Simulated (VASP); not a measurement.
**A VASP study of WSe2 (rev-vdW-DF2): structure first, properties next**

How well does rev-vdW-DF2 reproduce what experiment finds for WSe2? The cell is relaxed first, and properties follow on it. The steps: full relaxation (rev-vdW-DF2), second relaxation, single point with fields (rev-vdW-DF2), bands along the symmetry lines (rev-vdW-DF2), density of states (rev-vdW-DF2), vibrations at Γ (rev-vdW-DF2), volume scan with rev-vdW-DF2, fit for rev-vdW-DF2, optical spectrum (rev-vdW-DF2), band structure (rev-vdW-DF2 + SOC), band structure (HSE06) and band structure (TB-mBJ). The start is a cell from a database of measured crystal structures.

Calculated with VASP 6.6.1; rev-vdW-DF2; plane waves and PAW (W, Se), in the first sound run; inputs show where later runs differ.

**What experiment says.**

For WSe2, 2H (literature value), “Pressure coefficients for direct optical transitions in MoS2, MoSe2, WS2, and WSe2 crystals and semiconductor to metal transitions” (2016, pmc:4877596) quotes earlier work: lattice constant c (c, literature experiment) 12.96 Å [literature value].

“Time-resolved XUV ARPES with tunable 24–33 eV laser pulses at 30 meV resolution” (2019, pmc:6684652) reports for WSe2, 2H, by time-resolved ARPES, 1.59 eV pump and 30 eV probe (bulk layered crystal, photoexcited electrons in Q valleys): band gap (indirect gap, valence band maximum at Gamma to conduction band …) 1.3 eV [energy of photoexcited electrons at Q above the valence band top in a pumped sample …].

For WSe2, 2H (bulk WSe2, 300 K), “Unveiling the complex phonon nature and phonon cascades in 1L to 5L WSe2 using multiwavelength excitation Raman scattering” (2024, pmc:11325308) gives, by Raman spectroscopy, 488 nm: Raman mode (E2g interlayer shear mode) 24 cm⁻¹ [weak low-frequency line; resolution about 2 cm-1; scale calibrated on Si line at 520 cm-1]; Raman mode (E1g at Gamma) 176 cm⁻¹ [E1g is forbidden in backscattering geometry; resolution about 2 cm-1; scale calibrated on …]; Raman mode (overlapped E2g and A1g at Gamma) 250 cm⁻¹ [unresolved overlap of E2g and A1g; resolution about 2 cm-1; scale calibrated on Si line …].

The database entry behind the starting cell differs from later determinations by our own check (a about 0.2 % long), so it need not match the best structure at ambient conditions.

### Step 1. The starting structure

Before any relaxation, the start is as follows. It takes space group P6_3/mmc (No. 194, hexagonal). The conventional cell has a = 3.290 Å, b = 3.290 Å, c = 12.970 Å, α = 90.00°, β = 90.00°, γ = 120.00°. Nearest to W lie 6 Se at 2.53 Å. Nearest to Se lie 3 W at 2.53 Å. Farther neighbours and most contacts between anions are not listed.

As a file:

```cif
data_structure
_symmetry_space_group_name_H-M 'P 1'
_symmetry_Int_Tables_number 1
_cell_length_a 3.2900
_cell_length_b 3.2900
_cell_length_c 12.9700
_cell_angle_alpha 90.000
_cell_angle_beta 90.000
_cell_angle_gamma 120.000
_cell_volume 121.58
loop_
_atom_site_label
_atom_site_type_symbol
_atom_site_fract_x
_atom_site_fract_y
_atom_site_fract_z
_atom_site_occupancy
W1 W 0.33333 0.66667 0.25000 1
W2 W 0.66667 0.33333 0.75000 1
Se3 Se 0.33333 0.66667 0.62100 1
Se4 Se 0.66667 0.33333 0.12100 1
Se5 Se 0.33333 0.66667 0.87900 1
Se6 Se 0.66667 0.33333 0.37900 1
```

### Step 2. Full relaxation (rev-vdW-DF2)

Properties are meant for the cell that this level of theory prefers, so cell and atoms are relaxed first (ISIF = 3) until forces and stress are small; EDIFFG sets the threshold. rev-vdW-DF2 revises the exchange of vdW-DF2 for solids. LUSE_VDW switches on a nonlocal correlation term for dispersion.

INCAR reads:

```
SYSTEM = WSe2
PREC = Accurate
ENCUT = 400
EDIFF = 1E-06
NELM = 100
ISMEAR = 0
SIGMA = 0.05
LREAL = .FALSE.
ALGO = Normal
GGA = MK
AGGAC = 0
LUSE_VDW = .TRUE.
PARAM1 = 0.1234
PARAM2 = 0.711357
ZAB_VDW = -1.8867
LASPH = .TRUE.
NBANDS = 24
LORBIT = 11
LWAVE = .FALSE.
LCHARG = .FALSE.
KPAR = 4
IBRION = 2
NSW = 60
ISIF = 3
EDIFFG = -0.01
```

POSCAR reads:

```
WSe2
1.0
    3.2900000000      0.0000000000      0.0000000000
   -1.6450000000      2.8492235785      0.0000000000
    0.0000000000      0.0000000000     12.9700000000
W Se
2 4
Direct
    0.3333333333      0.6666666667      0.2500000000
    0.6666666667      0.3333333333      0.7500000000
    0.3333333333      0.6666666667      0.6210000000
    0.6666666667      0.3333333333      0.1210000000
    0.3333333333      0.6666666667      0.8790000000
    0.6666666667      0.3333333333      0.3790000000
```

KPOINTS reads:

```
Automatic mesh
0
Gamma
8 8 2
0 0 0
```

PAW data sets: W and Se (PBE family, release 64).

Started as:

```console
> mpirun -np 4 vasp_std
```

The program printed:

```text
[banner, memory and clock lines left out]
running    4 mpi-ranks, on    1 nodes
 distrk:  each k-point on    1 cores,    4 groups
 distr:  one band on    1 cores,    1 groups

 POSCAR found type information on POSCAR W Se
 POSCAR found :  2 types and       6 ions
|                                                                             |
|               ----> ADVICE to this user running VASP <----                  |
|                                                                             |
|     You have switched on vdW-DFT.                                           |
|     This routine was written and supplied by Jiri Klimes. We recommend      |
|     that you carefully read and cite the following publications:            |
|       J. Klimes, D.R. Bowler, A. Michelides                                 |
|          J. Phys.: Cond Matt. 22 022201 (2010)                              |
|       J. Klimes, D.R. Bowler, A. Michelides                                 |
|          Phys. Rev. B. 83, 195131 (2011)                                    |
|     and references therein.                                                 |
|                                                                             |

|                                                                             |
|               ----> ADVICE to this user running VASP <----                  |
|                                                                             |
|     You enforced a specific xc type in the INCAR file but a different       |
|     [... a line on the potential file left out ...]
|     I HOPE YOU KNOW WHAT YOU ARE DOING!                                     |
|                                                                             |

 LDA part: xc-table for (Slater+PW92), standard interpolation
 POSCAR, INCAR and KPOINTS ok, starting setup
 FFT: planning ... GRIDC
 FFT: planning ... GRID_SOFT
 FFT: planning ... GRID
 WAVECAR not read
 entering main loop
       N       E                     dE             d eps       ncg     rms          rms(c)
DAV:   1     0.169734831889E+03    0.16973E+03   -0.13542E+04   960   0.106E+03
DAV:   2    -0.236304115130E+02   -0.19337E+03   -0.18545E+03  1328   0.236E+02
DAV:   3    -0.358476545924E+02   -0.12217E+02   -0.12119E+02  1272   0.604E+01
DAV:   4    -0.360565575624E+02   -0.20890E+00   -0.20813E+00  1256   0.848E+00
DAV:   5    -0.360613834886E+02   -0.48259E-02   -0.48211E-02  1352   0.107E+00    0.316E+01
DAV:   6    -0.344716905051E+02    0.15897E+01   -0.85265E+00  1400   0.138E+01    0.123E+01
DAV:   7    -0.342462875970E+02    0.22540E+00   -0.45285E+00  1304   0.107E+01    0.819E+00
DAV:   8    -0.340414305153E+02    0.20486E+00   -0.67093E-01  1320   0.486E+00    0.641E-01
DAV:   9    -0.340400631345E+02    0.13674E-02   -0.60053E-02  1288   0.132E+00    0.422E-01
DAV:  10    -0.340393906879E+02    0.67245E-03   -0.55685E-03  1232   0.421E-01    0.229E-01
DAV:  11    -0.340393103015E+02    0.80386E-04   -0.72772E-04  1216   0.139E-01    0.172E-01
DAV:  12    -0.340393085357E+02    0.17658E-05   -0.26105E-04  1344   0.851E-02    0.364E-02
DAV:  13    -0.340393099252E+02   -0.13895E-05   -0.13043E-05  1280   0.209E-02    0.125E-02
DAV:  14    -0.340393094716E+02    0.45361E-06   -0.90866E-07   832   0.586E-03
   1 F= -.34039309E+02 E0= -.34039309E+02  d E =-.340393E+02
 curvature:   0.00 expect dE= 0.000E+00 dE for cont linesearch  0.000E+00
 trial: gam= 0.00000 g(F)=  0.133E-01 g(S)=  0.528E-01 ort = 0.000E+00 (trialstep = 0.100E+01)
 search vector abs. value=  0.661E-01
 bond charge predicted
       N       E                     dE             d eps       ncg     rms          rms(c)
DAV:   1    -0.340934369588E+02   -0.54127E-01   -0.31256E+00   984   0.951E+00    0.325E+00
DAV:   2    -0.340252570958E+02    0.68180E-01   -0.13297E-01  1032   0.181E+00    0.186E+00
DAV:   3    -0.340003946942E+02    0.24862E-01   -0.87937E-02  1072   0.124E+00    0.377E-01
DAV:   7    -0.339999949323E+02    0.15397E-04   -0.65070E-05  1096   0.359E-02    0.130E-02
DAV:   8    -0.339999956692E+02   -0.73686E-06   -0.38562E-06  1168   0.112E-02
   2 F= -.33999996E+02 E0= -.33999996E+02  d E =0.393138E-01
[... from here on, the cycles between the ionic steps are left out ...]
   3 F= -.34049296E+02 E0= -.34049296E+02  d E =-.998625E-02
   4 F= -.34049296E+02 E0= -.34049296E+02  d E =-.998703E-02
   5 F= -.34049364E+02 E0= -.34049364E+02  d E =-.670484E-04
   6 F= -.34049376E+02 E0= -.34049376E+02  d E =-.797881E-04
   7 F= -.34049417E+02 E0= -.34049417E+02  d E =-.411218E-04
   8 F= -.34049429E+02 E0= -.34049429E+02  d E =-.524376E-04
   9 F= -.34049445E+02 E0= -.34049445E+02  d E =-.163190E-04
  10 F= -.34049483E+02 E0= -.34049483E+02  d E =-.545116E-04
 curvature:  -1.43 expect dE=-0.148E-03 dE for cont linesearch -0.162E-04
 ZBRENT: increasing intervall
 opt :   0.7784  next Energy=   -34.049502 (dE=-0.735E-04)
 bond charge predicted
       N       E                     dE             d eps       ncg     rms          rms(c)
DAV:   1    -0.340495366286E+02   -0.53426E-04   -0.16629E-02   960   0.594E-01    0.680E-02
DAV:   2    -0.340495297048E+02    0.69238E-05   -0.81634E-04  1080   0.173E-01    0.486E-02
DAV:   3    -0.340495206744E+02    0.90304E-05   -0.18054E-05  1272   0.242E-02    0.320E-02
DAV:   4    -0.340495136998E+02    0.69746E-05   -0.35833E-05  1024   0.250E-02    0.924E-03
DAV:   5    -0.340495137427E+02   -0.42927E-07   -0.10330E-06   648   0.673E-03
  11 F= -.34049514E+02 E0= -.34049514E+02  d E =-.850181E-04
 curvature:  -1.68 expect dE=-0.727E-05 dE for cont linesearch -0.232E-07
 trial: gam=-0.07993 g(F)=  0.138E-06 g(S)=  0.420E-05 ort =-0.443E-05 (trialstep = 0.218E+00)
 search vector abs. value=  0.141E-04
 reached required accuracy - stopping structural energy minimisation
```

Wall time 5.4 min (4 MPI ranks of AMD EPYC 9R14 (Zen 4), shared host); peak memory 2 GiB.

The logs omit lines about the potential files and the build; timing stands in the text.

OUTCAR, selected parts (step 2):

```text
ion  position               nearest neighbor table
   1  0.333  0.667  0.250-   4 2.53   6 2.53   4 2.53   6 2.53   4 2.53   6 2.53
   2  0.667  0.333  0.750-   3 2.53   5 2.53   3 2.53   5 2.53   3 2.53   5 2.53
   3  0.333  0.667  0.621-   2 2.53   2 2.53   2 2.53
   4  0.667  0.333  0.121-   1 2.53   1 2.53   1 2.53
   5  0.333  0.667  0.879-   2 2.53   2 2.53   2 2.53
   6  0.667  0.333  0.379-   1 2.53   1 2.53   1 2.53

  LATTYP: Found a hexagonal cell.
 ALAT       =     3.2900000000
 C/A-ratio  =     3.9422492401

 Subroutine GETGRP returns: Found 24 space group operations
 (whereof 12 operations were pure point group operations)

The static configuration has the point symmetry D_3d.
 The point group associated with its full space group is D_6h.

 Found     20 irreducible k-points:

   k-points           NKPTS =     20   k-points in BZ     NKDIM =     20   number of bands    NBANDS=     24

   dimension x,y,z NGX =    24 NGY =   24 NGZ =   90
   dimension x,y,z NGXF=    48 NGYF=   48 NGZF=  180

   ENCUT  =  400.0 eV  29.40 Ry    5.42 a.u.   5.37  5.37 21.15*2*pi/ulx,y,z

   NELECT =      36.0000    total number of electrons

 k-points in reciprocal lattice and weights: Automatic mesh
   0.00000000  0.00000000  0.00000000       0.008
   0.12500000  0.00000000  0.00000000       0.047
   0.25000000  0.00000000  0.00000000       0.047
   0.37500000  0.00000000  0.00000000       0.047
   0.50000000  0.00000000  0.00000000       0.023
   0.12500000  0.12500000  0.00000000       0.047
   0.25000000  0.12500000  0.00000000       0.094
   0.37500000  0.12500000  0.00000000       0.094
   0.25000000  0.25000000  0.00000000       0.047
[...]
0.25000000  0.25000000  0.50000000       0.047
   0.37500000  0.25000000  0.50000000       0.047

 average (electrostatic) potential at core
       1 -40.9058       2 -40.9058       3 -53.4146       4 -53.4146       5 -53.4146
       6 -53.4146

 E-fermi :   5.2502

 k-point     1 :       0.0000    0.0000    0.0000
  band No.  band energies     occupation
    ...
     14       3.6150      2.00000
     15       3.6150      2.00000
     16       3.9443      2.00000
     17       3.9855      2.00000
     18       5.0252      2.00000
     19       7.6849      0.00000
     20       7.6849      0.00000
     21       7.7371      0.00000
     22       7.7371      0.00000
     23       7.7491      0.00000
    ...

 k-point     2 :       0.1250    0.0000    0.0000
  band No.  band energies     occupation
    ...
     14       3.2580      2.00000
     15       3.4392      2.00000
     16       3.9873      2.00000
     17       4.1725      2.00000
     18       4.6608      2.00000
     19       7.0052      0.00000
     20       7.3043      0.00000
     21       7.4274      0.00000
     22       7.4503      0.00000
     23       7.4900      0.00000
    ...

 k-point     3 :       0.2500    0.0000    0.0000
  band No.  band energies     occupation
    ...
     14       3.1896      2.00000
     15       3.2734      2.00000
     16       3.5581      2.00000
     17       3.7340      2.00000
     18       3.8596      2.00000
     19       6.3282      0.00000
     20       7.0131      0.00000
     21       7.2462      0.00000
     22       7.2511      0.00000
     23       7.2953      0.00000
    ...

Total vdW correction in eV:      5.1448003

  Total       -0.0140776     -0.0140776     -0.0112439      0.0000000      0.0000000     -0.0000000
  in kB       -0.1831045     -0.1831045     -0.1462471      0.0000000      0.0000000     -0.0000000
  external PRESSURE =      -0.1708187 kB  Pullay stress =       0.0000000 kB

  energy-cutoff  :      400.00
  volume of cell :      123.18
      direct lattice vectors                 reciprocal lattice vectors
     3.298047211  0.000000000  0.000000000     0.303209729  0.175058218  0.000000000
    -1.649023606  2.856192668 -0.000000000    -0.000000000  0.350116437 -0.000000000
    -0.000000000 -0.000000000 13.076591425    -0.000000000  0.000000000  0.076472528

 POSITION                                       TOTAL-FORCE (eV/Angst)
 -----------------------------------------------------------------------------------
     -0.00000      1.90413      3.26915         0.000000      0.000000      0.000000
      1.64902      0.95206      9.80744        -0.000000      0.000000      0.000000
     -0.00000      1.90413      8.12161         0.000000      0.000000      0.000844
      1.64902      0.95206      1.58332        -0.000000      0.000000      0.000844
     -0.00000      1.90413     11.49327         0.000000     -0.000000     -0.000844
      1.64902      0.95206      4.95498        -0.000000     -0.000000     -0.000844
 -----------------------------------------------------------------------------------
    total drift:                               -0.000000      0.000000     -0.000000

  FREE ENERGIE OF THE ION-ELECTRON SYSTEM (eV)
  ---------------------------------------------------
  free  energy   TOTEN  =       -34.0495137427 eV

  energy  without entropy=      -34.0495137427  energy(sigma->0) =      -34.04951374

Total vdW correction in eV:      5.1448097

 reached required accuracy - stopping structural energy minimisation

 total charge
# of ion       s       p       d       tot
------------------------------------------
    1        0.527   0.602   4.196   5.325
    2        0.527   0.602   4.196   5.325
    3        1.480   2.342   0.068   3.890
    4        1.480   2.342   0.068   3.890
    5        1.480   2.342   0.068   3.890
    6        1.480   2.342   0.068   3.890
--------------------------------------------------
tot          6.973  10.573   8.662  26.208

[... 3 further parts left out ...]
```

CONTCAR:

```
WSe2
   1.00000000000000
     3.2980472112047501    0.0000000000000000    0.0000000000000000
    -1.6490236056023750    2.8561926678332927   -0.0000000000000000
    -0.0000000000000000   -0.0000000000000000   13.0765914248400570
  W               Se
     2     4
Direct
     0.3333333332999970    0.6666666667000030    0.2500000000000000
     0.6666666667000030    0.3333333332999970    0.7500000000000000
     0.3333333332999970    0.6666666667000030    0.6210803533561294
     0.6666666667000030    0.3333333332999970    0.1210803533561294
     0.3333333332999970    0.6666666667000030    0.8789196466438706
     0.6666666667000030    0.3333333332999970    0.3789196466438705
```

The gap is read on the k-mesh alone, so it is an upper bound where the band edges lie off the mesh. The PAW data sets were made with PBE, which is usual practice but a small mismatch for other functionals. The data set W keeps the semicore shell frozen, which is cheaper and a little less accurate. The run keeps the 24 symmetry operations of its start, so it cannot find a distortion of lower symmetry.

The steps of the relaxation:

```tsv
step	energy less that of the first step (eV)	largest force (eV/Å)	pressure (GPa)	volume (Å³)
1	0.0000	0.2626	1.88	121.58
2	0.0393	0.5697	-3.91	125.80
3	-0.0100	0.0092	-0.03	122.87
4	-0.0100	0.0038	0.01	122.84
5	-0.0101	0.0083	0.03	122.83
6	-0.0101	0.0117	0.05	122.81
7	-0.0101	0.0172	-0.01	122.91
8	-0.0101	0.0242	-0.08	123.04
9	-0.0101	0.0219	-0.07	123.05
10	-0.0102	0.0149	-0.06	123.09
11	-0.0102	0.0008	-0.02	123.18
```

```tsv
conventional cell, symmetrised	before	after	change
a (Å)	3.290	3.298	+0.2 %
b (Å)	3.290	3.298	+0.2 %
c (Å)	12.970	13.077	+0.8 %
volume (Å³/atom)	20.26	20.53	+1.3 %
```

Final coordinates:

```cif
data_structure
_symmetry_space_group_name_H-M 'P 1'
_symmetry_Int_Tables_number 1
_cell_length_a 3.2980
_cell_length_b 3.2980
_cell_length_c 13.0766
_cell_angle_alpha 90.000
_cell_angle_beta 90.000
_cell_angle_gamma 120.000
_cell_volume 123.18
loop_
_atom_site_label
_atom_site_type_symbol
_atom_site_fract_x
_atom_site_fract_y
_atom_site_fract_z
_atom_site_occupancy
W1 W 0.33333 0.66667 0.25000 1
W2 W 0.66667 0.33333 0.75000 1
Se3 Se 0.33333 0.66667 0.62108 1
Se4 Se 0.66667 0.33333 0.12108 1
Se5 Se 0.33333 0.66667 0.87892 1
Se6 Se 0.66667 0.33333 0.37892 1
```

This step gave:

| Property | Result |
| --- | --- |
| electrons | 36 |
| bands | 24 |
| irreducible k-points | 20 |
| symmetry operations | 24 |
| free energy (TOTEN) | -34.05 eV |
| Fermi energy | 5.250 eV |
| pressure | -0.01708 GPa |
| metallic | no |
| valence top at k | 0, 0, 0 |
| conduction bottom at k | 0.25, 0.125, 0 |
| least direct gap at k | 0.375, 0.25, 0 |
| SCF cycles over all ionic steps | 66 |
| gap on the k-mesh | 1.072 eV |
| least direct gap on the k-mesh | 1.854 eV |

It ends with a largest force of 0.001 eV/Å and a pressure of -0.02 GPa. The volume lies +1.3 % from that of the database's start.

(Part 1 of 8 ends here.)

[Lines on the potential files, build, host, timing and source positions are cut from VASP's logs without a mark.]

[Logs are printed without paths, hosts, clocks, repeated set-up lines and the standing remarks that a program may print on its own settings, such as how far it seeks lower states.]

[Hosts, paths, dates, database ids (printed as entryN), source tags and the programs' standing remarks are cut or masked in the printed files.]

[A measured line is paired with the nearest computed mode of its activity, which favours agreement.]

[In band tables of VASP the shares of atoms and orbitals are scaled to a sum of 1 inside the atoms' spheres.]
